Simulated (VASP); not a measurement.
# In16NO23 (a cell with a defect) in VASP: further runs, part 2 of 2

VASP 6.6.1.

### Step 3. Single point, PBE

File INCAR:

```
PREC = Accurate ; ENCUT = 520
EDIFF = 1E-6 ; ISMEAR = -1
SIGMA = 0.01 ; LREAL = Auto
LASPH = True ; NELM = 120
ALGO = Normal ; ISIF = 2
LWAVE = False ; LCHARG = False
GGA = PE ; NBANDS = 202
GGA_COMPAT = False
```

File KPOINTS:

```
Automatic mesh
0
Gamma
  1 1 1
  0.25 0.25 0.25
```

File POSCAR:

```
In16NO23
1.0
   -5.1442825100      5.1442825100      5.1442825100
    5.1442825100     -5.1442825100      5.1442825100
    5.1442825100      5.1442825100     -5.1442825100
In N O
16 1 23
Direct
    0.2820072737      0.5323379576      0.7499915972
    0.7166314080      0.4668111299      0.2485915149
   -0.0008553281      0.4993477010     -0.0005341597
   -0.0001800941     -0.0000223984      0.4990529687
    0.7497197564      0.2846534210      0.5328206670
    0.2519698135      0.7186592223      0.4693609090
    0.7824179362      0.0335340142      0.7485406958
    0.2165050053      0.9681736602      0.2495980920
    0.5332538854      0.7506262462      0.2828531650
    0.7491643641      0.7819940067      0.0330003905
    0.4981989794     -0.0008856965     -0.0004791596
    0.5008615504      0.5033570980      0.5011289337
    0.2487590346      0.2157549776      0.9648868480
    0.4660492881      0.2496453570      0.7155285653
    0.9660150202      0.2501203935      0.2169610247
    0.0328995236      0.7500759324      0.7830761981
    0.5341668746      0.7735672995      0.5459023804
    0.7728627515      0.5427976307      0.5347535967
    0.5075423840      0.2346305977      0.9623649513
    0.7723882744      0.7282077112      0.2641940332
    0.2238756071      0.4513858342      0.4649787527
    0.2714106701      0.0085259386      0.0440510233
    0.4553738308      0.4624427307      0.2239647244
    0.9560615057      0.7279886120      0.9919864396
    0.7343946710      0.2283535765      0.2701348792
    0.9657406003      0.5089670687      0.2365370258
    0.2343815275      0.9645042552      0.5054322062
    0.0407062006      0.2694574180      0.0057619861
    0.0356161053      0.4920121796      0.7649412183
    0.7260721696      0.9906632161      0.9568849153
    0.2711709367      0.7370119181      0.2244588866
    0.9940267266      0.9568178140      0.7273388610
    0.7280612652      0.2659935655      0.7707738856
    0.2625994145      0.7714439407      0.7299428397
    0.2274485952      0.2711375522      0.7352203684
    0.4922923010      0.7637392137      0.0371512848
    0.0063233682      0.0424118803      0.2693178293
    0.7651188382      0.0381644493      0.4883488525
    0.5432392935      0.5351763450      0.7735829720
    0.4633509350      0.2309971874      0.4558003063
```

Potentials or basis: VASP PAW PBE potentials, release 64 (In_d, N, O).

Started as:

```sh
> cat potpaw_PBE.64/In_d/POTCAR potpaw_PBE.64/N/POTCAR potpaw_PBE.64/O/POTCAR > POTCAR
> mpirun -np 1 vasp_std > vasp.out
```

OUTCAR:

```text
PREC = Accurate
   ENCUT = 520
   EDIFF = 1E-6
   ISMEAR = -1
   LREAL = Auto
   LASPH = True
   NELM = 120
   ISIF = 2
   GGA = PE

 ion  position               nearest neighbor table
   1  0.282  0.532  0.750-  29 2.16  35 2.16  21 2.21  36 2.24  34 2.25  39 2.26  11 3.40  12 3.41
                             6 3.42  14 3.42  16 3.42  10 3.42   4 3.88   3 3.88  13 3.89   5 3.89
   2  0.717  0.467  0.249-  20 2.16  26 2.17  18 2.23  19 2.24  25 2.25  23 2.25  11 3.41  15 3.41
                            12 3.42   5 3.42   9 3.42  13 3.43   3 3.87  10 3.88   4 3.89  14 3.90
   3  0.999  0.499  0.999-  29 2.20  33 2.20  26 2.21  31 2.21  24 2.21  28 2.21   7 3.40  15 3.40
                             5 3.40  16 3.41   8 3.42   6 3.43   2 3.87   1 3.88  10 3.88  14 3.89
   4  1.000  1.000  0.499-  27 2.20  38 2.20  32 2.21  20 2.21  35 2.21  37 2.22  13 3.40  10 3.40
                             8 3.40  14 3.40   9 3.40   7 3.41   1 3.88  15 3.88   2 3.89   6 3.89
   5  0.750  0.285  0.533-  38 2.16  25 2.17  29 2.23  18 2.23  40 2.24  33 2.25   3 3.40  12 3.41
                            16 3.41  14 3.42   2 3.42   7 3.42  11 3.89  15 3.89   1 3.89   4 3.90
   6  0.252  0.719  0.469-  34 2.17  27 2.17  17 2.20  26 2.24  21 2.30  31 2.30  12 3.38   1 3.42
                             9 3.43   3 3.43  15 3.44   8 3.44  11 3.87   7 3.88   4 3.89  14 3.89
[... 294 lines left out ...]
      6     -11.8777      2.00000
[... 179 lines left out ...]
    186      10.7824      0.00000
    187      10.8136      0.00000
 [bands above 187 left out]

------------------------ aborting loop because EDIFF is reached ----------------------------------------

  FORCE on cell =-STRESS in cart. coord.  units (eV):
  Direction    XX          YY          ZZ          XY          YZ          ZX
  --------------------------------------------------------------------------------------
  -------------------------------------------------------------------------------------
  Total        3.2437135      2.2745412      3.7132298     -0.4627654     -0.1825029     -0.5685587
  in kB        9.5437411      6.6922161     10.9251647     -1.3615608     -0.5369648     -1.6728286
  external PRESSURE =       9.0537073 kB  Pullay stress =       0.0000000 kB

 VOLUME and BASIS-vectors are now :
 -----------------------------------------------------------------------------
  energy-cutoff  :      520.00
  volume of cell :      544.55
      direct lattice vectors                 reciprocal lattice vectors
    -5.144282510  5.144282510  5.144282510     0.000000000  0.097195284  0.097195284
     5.144282510 -5.144282510  5.144282510     0.097195284  0.000000000  0.097195284
     5.144282510  5.144282510 -5.144282510     0.097195284  0.097195284  0.000000000

 POSITION                                       TOTAL-FORCE (eV/Angst)
 -----------------------------------------------------------------------------------
      5.14594      2.57040      0.33105         0.000164     -0.000384      0.001327
     -0.00632      2.56397      4.80914         0.017132      0.001731     -0.012222
      2.57044      7.71263      2.56713        -0.011521     -0.017308      0.006054
      2.56808      2.56646      7.72025         0.006598      0.006957      0.010591
      0.34855      5.13341      2.58013         0.025458     -0.012884      0.015447
      4.81531      0.01374      2.57866        -0.003378      0.021901      0.020532
[... 32 lines left out ...]
      3.93805      4.02101      1.56815         0.001962      0.003248      0.003406
      1.14947      3.54006      1.22716        -0.012655      0.000274     -0.009746
 -----------------------------------------------------------------------------------
    total drift:                                0.026882     -0.025510      0.028348

  FREE ENERGIE OF THE ION-ELECTRON SYSTEM (eV)
  ---------------------------------------------------
  free  energy   TOTEN  =      -221.7768125361 eV

  energy  without entropy=     -221.7623170219  energy(sigma->0) =     -221.76956478
```

stdout:

```text
POSCAR found type information on POSCAR InN O
 POSCAR found :  3 types and      40 ions
 scaLAPACK will be used
 LDA part: xc-table for (Slater+PW92), standard interpolation
 POSCAR, INCAR and KPOINTS ok, starting setup
 FFT: planning ... GRIDC
 FFT: planning ... GRID_SOFT
 FFT: planning ... GRID
 WAVECAR not read
 entering main loop
```

Run time: 7.9 min. Hardware: 1 thread of Intel Xeon Platinum 8488C (Sapphire Rapids), shared host; peak memory 0.69 GiB.

What came out:

```yaml
Free_energy: -221.7768 eV
Pressure: 0.9 GPa
Largest_force: 0.035 eV/Å
Band_gap_on_the_k_mesh: zero (an odd number of electrons rules out a gap without spin polarisation)
```

Forces in eV/Å, atoms in the order of the input:
```
In   0.000  0.000  0.001
In   0.017  0.002 -0.012
In  -0.012 -0.017  0.006
In   0.007  0.007  0.011
In   0.025 -0.013  0.015
In  -0.003  0.022  0.021
In  -0.016 -0.007 -0.008
In   0.023 -0.017  0.009
In   0.007  0.033 -0.002
In  -0.012 -0.003 -0.007
In  -0.001 -0.002 -0.011
In   0.015  0.024  0.022
In  -0.010 -0.013 -0.012
In  -0.010 -0.021  0.007
In  -0.013  0.005 -0.017
In   0.005 -0.013 -0.015
N   -0.003 -0.008  0.001
O   -0.011 -0.016  0.008
O    0.003  0.019  0.006
O   -0.007 -0.001 -0.008
O    0.005 -0.013  0.000
O   -0.010  0.012  0.019
O   -0.001 -0.021  0.000
O   -0.008  0.019 -0.010
O   -0.016  0.006 -0.001
O    0.012  0.001  0.007
O   -0.015  0.015 -0.024
O    0.020  0.005  0.008
O   -0.007  0.014 -0.001
O    0.000 -0.011  0.004
O   -0.004  0.002 -0.004
O    0.008 -0.012  0.001
O   -0.003  0.021 -0.011
O   -0.001 -0.006  0.010
O    0.002  0.002  0.000
O    0.015 -0.007 -0.003
O    0.013  0.003 -0.006
O   -0.004 -0.015  0.004
O    0.002  0.003  0.003
O   -0.013  0.000 -0.010
```

Levels at points of the mesh, in eV from the Fermi level:
```
           k point  band 172  band 173  band 174  band 175  band 176  band 177  band 178  band 179  band 180  band 181
(0.25, 0.25, 0.25)     -0.44     -0.43     -0.14     -0.05      0.00      3.31      3.32      3.34      3.43      5.36
```

Caveat: the k points lie up to 0.86 Å⁻¹ apart, too coarse for converged energies and pressures of a metal; spin-orbit coupling is left out, which moves the levels of the heavy elements; an odd number of electrons without spin polarisation forces a metal; a magnetic or distorted state may lie lower.
